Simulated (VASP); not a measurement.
# Bi8HCl8O8 (a cell with a defect) in VASP: a series of runs

Runs on Bi8HCl8O8 (a cell with a defect). Level: PBEsol. Tasks: single point.

Program: VASP 6.6.1. These are calculated values, not measurements. Logs are shortened: lines on timing, memory, paths and dates and some standing lists are left out, and cuts for length are marked.

### 1 Starting point

The cell holds a defect, 25 atoms: a = 7.787 Å, b = 7.787 Å, c = 7.493 Å, α = 90.00°, β = 90.00°, γ = 90.00°.

### 2 Single point, PBEsol

The input, INCAR:

```
ALGO = Normal ; EDIFF = 1E-6
ENCUT = 520 ; GGA = PS
ISIF = 2 ; ISMEAR = -1
LASPH = True ; LCHARG = False
LREAL = Auto ; LWAVE = False
NBANDS = 130 ; NELECT = 224.0
NELM = 60 ; PREC = Accurate
SIGMA = 0.05
```

The input, KPOINTS:

```
k-points
0
Gamma
  1 1 1
```

The input, POSCAR:

```
Bi8HCl8O8
1.0
    7.7867930000      0.0000000000      0.0000000000
    0.0000000000      7.7867930000      0.0000000000
    0.0000000000      0.0000000000      7.4931890000
Bi Cl O H
8 8 8 1
Direct
   -0.0033857553      0.2473028203      0.8323617938
    0.2462327130     -0.0093426668      0.1530407255
   -0.0054230794      0.7394596069      0.8248271271
    0.2473754286      0.4986569484      0.1605206537
    0.5049491346      0.2499525613      0.8407871661
    0.7540050336     -0.0082706313      0.1606810161
    0.5028866573      0.7414854925      0.8324701180
    0.7573598198      0.5016157454      0.1673660998
    0.2621319217      0.0064933368      0.6209779637
   -0.0000283201      0.2454045549      0.3411836004
    0.2518675933      0.4975086067      0.6517213076
   -0.0007145083      0.7441676650      0.3402105921
    0.7539754844     -0.0047954233      0.6524111176
    0.4893604906      0.2316137255      0.3754943129
    0.7526717507      0.4967270497      0.6528293702
    0.5021600342      0.7458317629      0.3409524513
    0.0006614144     -0.0073230520     -0.0097741630
    0.2509042663      0.2456182717     -0.0030420423
   -0.0013902415      0.4978042556     -0.0031618393
    0.2485798330      0.7444175420     -0.0092946913
    0.5010307109     -0.0048803530     -0.0033534471
    0.7513596928      0.2476567500      0.0027079112
    0.5032751145      0.4954274413      0.0031384470
    0.7535559869      0.7426038259     -0.0036434601
    0.3770953238      0.1199682637      0.4959230690
```

Potentials or basis: VASP PAW PBE potentials, release 64 (Bi_d, Cl, O, H).

Run with:

```
cat potpaw_PBE.64/Bi_d/POTCAR potpaw_PBE.64/Cl/POTCAR potpaw_PBE.64/O/POTCAR potpaw_PBE.64/H/POTCAR > POTCAR
mpirun -np 1 vasp_gam > vasp.out
```

OUTCAR:

```text
EDIFF = 1E-6
   ENCUT = 520
   GGA = PS
   ISIF = 2
   ISMEAR = -1
   LASPH = True
   LREAL = Auto
   NELECT = 224.0
   NELM = 60
   PREC = Accurate

 ion  position               nearest neighbor table
   1  0.997  0.247  0.832-  22 2.30  19 2.31  17 2.31  18 2.33  15 3.03  13 3.04  11 3.09   9 3.21
                             2 3.68   6 3.69   4 3.70   8 3.70   5 3.83   3 3.83
   2  0.246  0.991  0.153-  17 2.27  20 2.27  18 2.30  21 2.30  12 3.06  16 3.10  10 3.10  14 3.14
                             7 3.68   1 3.68   5 3.69   3 3.70   4 3.83   6 3.83
   3  0.995  0.739  0.825-  24 2.27  19 2.28  17 2.33  20 2.34  15 2.96  13 3.02  11 3.04   8 3.66
                             6 3.70   2 3.70   4 3.70   7 3.83   1 3.83
   4  0.247  0.499  0.161-  19 2.29  20 2.30  23 2.32  18 2.32  12 3.03  10 3.07  16 3.08  14 3.24
                             5 3.68   7 3.68   1 3.70   3 3.70   8 3.82   2 3.83
   5  0.505  0.250  0.841-  23 2.27  22 2.27  18 2.30  21 2.30  15 3.07  11 3.10  13 3.11   9 3.14
                             4 3.68   6 3.68   2 3.69   8 3.70   7 3.83   1 3.83
   6  0.754  0.992  0.161-  24 2.30  17 2.31  22 2.32  21 2.32  12 3.03  16 3.06  10 3.07  14 3.21
                             5 3.68   1 3.69   7 3.70   3 3.70   8 3.82   2 3.83
   7  0.503  0.741  0.832-  23 2.30  24 2.31  20 2.31  21 2.33  15 3.04  11 3.04  13 3.09   9 3.21
                             2 3.68   4 3.68   6 3.70   8 3.70   5 3.83   3 3.83
   8  0.757  0.502  0.167-  19 2.27  24 2.27  23 2.33  22 2.33  12 2.97  10 3.04  16 3.04   3 3.66
                             5 3.70   1 3.70   7 3.70   4 3.82   6 3.82
   9  0.262  0.006  0.621-  25 1.57   5 3.14   7 3.21   1 3.21
  10  1.000  0.245  0.341-   8 3.04   6 3.07   4 3.07   2 3.10
  11  0.252  0.498  0.652-   3 3.04   7 3.04   1 3.09   5 3.10
  12  0.999  0.744  0.340-   8 2.97   6 3.03   4 3.03   2 3.06
  13  0.754  0.995  0.652-   3 3.02   1 3.04   7 3.09   5 3.11
  14  0.489  0.232  0.375-  25 1.53   2 3.14   6 3.21   4 3.24
[... 8 lines left out ...]
  23  0.503  0.495  0.003-   5 2.27   7 2.30   4 2.32   8 2.33
  24  0.754  0.743  0.996-   8 2.27   3 2.27   6 2.30   7 2.31
  25  0.377  0.120  0.496-  14 1.53   9 1.57

  LATTYP: Found a simple tetragonal cell.
 ALAT       =     7.7867930000
 C/A-ratio  =     0.9622946186

  Lattice vectors:

 A1 = (   7.7867930000,   0.0000000000,   0.0000000000)
 A2 = (   0.0000000000,   7.7867930000,   0.0000000000)
 A3 = (   0.0000000000,   0.0000000000,   7.4931890000)

Analysis of symmetry for initial positions (statically):
=====================================================================
 Subroutine PRICEL returns:
 Original cell was already a primitive cell.

 Routine SETGRP: Setting up the symmetry group for a
 simple tetragonal supercell.

 Subroutine GETGRP returns: Found  1 space group operations
 (whereof  1 operations were pure point group operations)
 out of a pool of 16 trial point group operations.

The static configuration has the point symmetry C_1 .

Analysis of symmetry for dynamics (positions and initial velocities):
=====================================================================
 Subroutine PRICEL returns:
 Original cell was already a primitive cell.

 Routine SETGRP: Setting up the symmetry group for a
 simple tetragonal supercell.

 Subroutine GETGRP returns: Found  1 space group operations
 (whereof  1 operations were pure point group operations)
 out of a pool of 16 trial point group operations.

The dynamic configuration has the point symmetry C_1 .

 Subroutine INISYM returns: Found  1 space group operations
 (whereof  1 operations are pure point group operations),
 and found     1 'primitive' translations

----------------------------------------------------------------------------------------

                                     Primitive cell

  volume of cell :     454.3431

  direct lattice vectors                    reciprocal lattice vectors
     7.786793000  0.000000000  0.000000000     0.128422574  0.000000000  0.000000000
     0.000000000  7.786793000  0.000000000     0.000000000  0.128422574  0.000000000
     0.000000000  0.000000000  7.493189000     0.000000000  0.000000000  0.133454528

  length of vectors
     7.786793000  7.786793000  7.493189000     0.128422574  0.128422574  0.133454528

  position of ions in fractional coordinates (direct lattice)
     0.996614245  0.247302820  0.832361794
     0.246232713  0.990657333  0.153040725
     0.994576921  0.739459607  0.824827127
     0.247375429  0.498656948  0.160520654
     0.504949135  0.249952561  0.840787166
     0.754005034  0.991729369  0.160681016
[... 17 lines left out ...]
     0.753555987  0.742603826  0.996356540
     0.377095324  0.119968264  0.495923069

  ion indices of the primitive-cell ions
   primitive index   ion index
                 1           1
                 2           2
                 3           3
                 4           4
                 5           5
                 6           6
[... 17 lines left out ...]
                24          24
                25          25

----------------------------------------------------------------------------------------

 KPOINTS: k-points

Automatic generation of k-mesh.
 Grid dimensions read from file:
 generate k-points for:    1    1    1

 Generating k-lattice:

  Cartesian coordinates                     Fractional coordinates (reciprocal lattice)
     0.128422574  0.000000000  0.000000000     1.000000000  0.000000000  0.000000000
     0.000000000  0.128422574  0.000000000     0.000000000  1.000000000  0.000000000
     0.000000000  0.000000000  0.133454528     0.000000000  0.000000000  1.000000000

  Length of vectors
     0.128422574  0.128422574  0.133454528

  Shift w.r.t. Gamma in fractional coordinates (k-lattice)
     0.000000000  0.000000000  0.000000000

 Subroutine IBZKPT returns following result:
 ===========================================

 Found      1 irreducible k-points:

 Following reciprocal coordinates:
            Coordinates               Weight
  0.000000  0.000000  0.000000      1.000000
   k-points           NKPTS =      1   k-points in BZ     NKDIM =      1   number of bands    NBANDS=    130
   number of dos      NEDOS =    301   number of ions     NIONS =     25
   total plane-waves  NPLWV = 201600
   dimension x,y,z NGX =    60 NGY =   60 NGZ =   56
   dimension x,y,z NGXF=   120 NGYF=  120 NGZF=  112
   ions per type =               8   8   8   1
   NGX,Y,Z   is equivalent  to a cutoff of  12.81, 12.81, 12.42 a.u.
   NGXF,Y,Z  is equivalent  to a cutoff of  25.62, 25.62, 24.85 a.u.
 SYSTEM =  unknown system
   PREC   = accura    normal or accurate (medium, high low for compatibility)
   ISTART =      0    job   : 0-new  1-cont  2-samecut
   ICHARG =      2    charge: 1-file 2-atom 10-const
   ISPIN  =      1    spin polarized calculation?
   LNONCOLLINEAR =      F non collinear calculations
   LSORBIT =      F    spin-orbit coupling
   LASPH  =      T    aspherical Exc in radial PAW
   ENCUT  =  520.0 eV  38.22 Ry    6.18 a.u.  14.48 14.48 13.93*2*pi/ulx,y,z
   NELM   =     60;   NELMIN=  2; NELMDL= -5     # of ELM steps
   EDIFF  = 0.1E-05   stopping-criterion for ELM
   LREAL  =      T    real-space projection
   EDIFFG = 0.1E-04   stopping-criterion for IOM
   NSW    =      0    number of steps for IOM
   IBRION =     -1    ionic relax: 0-MD 1-quasi-New 2-CG
   NFREE  =      0    steps in history (QN), initial steepest desc. (CG)
   ISIF   =      2    stress and relaxation
   ISYM   =      2    0-nonsym 1-usesym 2-fastsym
   POTIM  = 0.5000    time-step for ionic-motion
   TEBEG  =    0.0;   TEEND  =   0.0 temperature during run
   PSTRESS=    0.0 pullay stress
   NELECT =     224.0000    total number of electrons
   NUPDOWN=      -1.0000    fix difference up-down
   EMIN   =  10.00;   EMAX   =-10.00  energy-range for DOS
   EFERMI =   0.00;   METHOD = LEGACY
   ISMEAR =    -1;   SIGMA  =   0.05  broadening in eV -4-tet -1-fermi 0-gaus
   EFERMI_NEDOS =   21; number of points for ismear=-14 and -15
   IALGO  =     38    algorithm
   IMIX   =      4    mixing-type and parameters
     AMIX     =   0.40;   BMIX     =  1.00
     AMIX_MAG =   1.60;   BMIX_MAG =  1.00
  volume/ion in A,a.u.               =      18.17       122.64
  Fermi-wavevector in a.u.,A,eV,Ry     =   1.293291  2.443965 22.757119  1.672601
  Thomas-Fermi vector in A             =   2.424946
   LORBIT       =      0    0 simple, 1 ext, 2 COOP (PROOUT), +10 PAW based schemes
   GGA     = PS    functional components
   LHFCALC =     F    Hartree Fock is set to
   AEXX    =    0.0000 exact exchange contribution
   IVDW    =     0    specifies the selected vdW correction
   LEPSILON=     F    determine dielectric tensor
   LRPA    =     F    only Hartree local field effects (RPA)
 non-spin polarized calculation
  energy-cutoff  :      520.00
  volume of cell :      454.34
 maximum number of plane-waves:      6134
 NGX is ok and might be reduce to    60
   NGX = 29   NGY = 29   NGZ = 27

 number of electron     224.0000028 magnetization

 Free energy of the ion-electron system (eV)
  ---------------------------------------------------
  ext. energy  EPLUGINS =         0.00000000
  ---------------------------------------------------
  free energy    TOTEN  =      -131.53968329 eV

  energy without entropy =     -131.53968329  energy(sigma->0) =     -131.53968329

 E-fermi :   5.7229     XC(G=0): -10.3832

 val. band max:        4.4268960862   @ k =   0.0000   0.0000   0.0000
 cond. band min:       7.3781014368   @ k =   0.0000   0.0000   0.0000
 fundamental gap:      2.9512053506
 Fermi energy:         5.7228898290

 k-point     1 :       0.0000    0.0000    0.0000
  band No.  band energies     occupation
      1     -17.3905      2.00000
      2     -17.3701      2.00000
      3     -17.3536      2.00000
      4     -17.2989      2.00000
      5     -17.2850      2.00000
      6     -17.2724      2.00000
[... 116 lines left out ...]
    123       9.7583      0.00000
    124       9.8381      0.00000
 [bands above 124 left out]

------------------------ aborting loop because EDIFF is reached ----------------------------------------

  FORCE on cell =-STRESS in cart. coord.  units (eV):
  Direction    XX          YY          ZZ          XY          YZ          ZX
  --------------------------------------------------------------------------------------
  -------------------------------------------------------------------------------------
  Total       -5.1861597     -5.1727066    -12.5141755     -0.0275599      0.7625967      0.7115400
  in kB      -18.2882655    -18.2408252    -44.1294870     -0.0971862      2.6891905      2.5091463
  external PRESSURE =     -26.8861926 kB  Pullay stress =       0.0000000 kB

 VOLUME and BASIS-vectors are now :
 -----------------------------------------------------------------------------
  energy-cutoff  :      520.00
  volume of cell :      454.34
      direct lattice vectors                 reciprocal lattice vectors
     7.786793000  0.000000000  0.000000000     0.128422574  0.000000000  0.000000000
     0.000000000  7.786793000  0.000000000     0.000000000  0.128422574  0.000000000
     0.000000000  0.000000000  7.493189000     0.000000000  0.000000000  0.133454528

 POSITION                                       TOTAL-FORCE (eV/Angst)
 -----------------------------------------------------------------------------------
      7.76043      1.92570      6.23704         0.002834      0.022613     -0.042013
      1.91736      7.71404      1.14676         0.009854     -0.009009      0.037293
      7.74456      5.75802      6.18059        -0.013071     -0.007686     -0.038941
      1.92626      3.88294      1.20281         0.003303      0.006710      0.052897
      3.93193      1.94633      6.30018        -0.001662     -0.012734     -0.066492
      5.87128      7.72239      1.20401         0.046019     -0.000477      0.029471
[... 17 lines left out ...]
      5.86778      5.78250      7.46589        -0.024338      0.013983      0.000493
      2.93636      0.93417      3.71605        -0.016358     -0.016356      0.026514
 -----------------------------------------------------------------------------------
    total drift:                               -0.006354      0.021669     -0.002735

  FREE ENERGIE OF THE ION-ELECTRON SYSTEM (eV)
  ---------------------------------------------------
  free  energy   TOTEN  =      -131.5396832919 eV

  energy  without entropy=     -131.5396832918  energy(sigma->0) =     -131.53968329
```

It took 55 s on 1 thread of AMD EPYC 9R45 (Zen 5), shared host; peak memory 0.41 GiB.

What came out:

```
Free energy            : -131.5397 eV
Largest force          : 0.070 eV/Å
Band gap on the k mesh : 2.95 eV, direct
```

Forces in eV/Å, atoms in the order of the input:
```
Bi   0.003  0.023 -0.042
Bi   0.010 -0.009  0.037
Bi  -0.013 -0.008 -0.039
Bi   0.003  0.007  0.053
Bi  -0.002 -0.013 -0.066
Bi   0.046  0.000  0.029
Bi   0.013 -0.013 -0.041
Bi   0.007  0.006  0.062
Cl   0.040  0.035 -0.046
Cl  -0.004  0.006  0.000
Cl  -0.005 -0.003  0.004
Cl  -0.002 -0.008  0.007
Cl  -0.005 -0.004 -0.001
Cl  -0.023 -0.016  0.025
Cl   0.002  0.003 -0.005
Cl   0.001 -0.018  0.002
O   -0.004  0.004  0.007
O   -0.014 -0.003 -0.001
O    0.000 -0.015 -0.020
O    0.003  0.018 -0.002
O   -0.004  0.000 -0.002
O   -0.003 -0.009  0.012
O   -0.008  0.021  0.000
O   -0.024  0.014  0.000
H   -0.016 -0.016  0.027
```

Caveat: the cell carries a net charge on a neutralising background, which shifts energy and pressure; the cell is charged against a uniform background, so pressure and absolute levels hang on convention; the PAW data sets were made with another functional, which shifts forces and pressure a little; spin-orbit coupling is left out, which as a rule narrows the gap of such compounds by several tenths of an eV.

(Continued in part 2 of 3.)
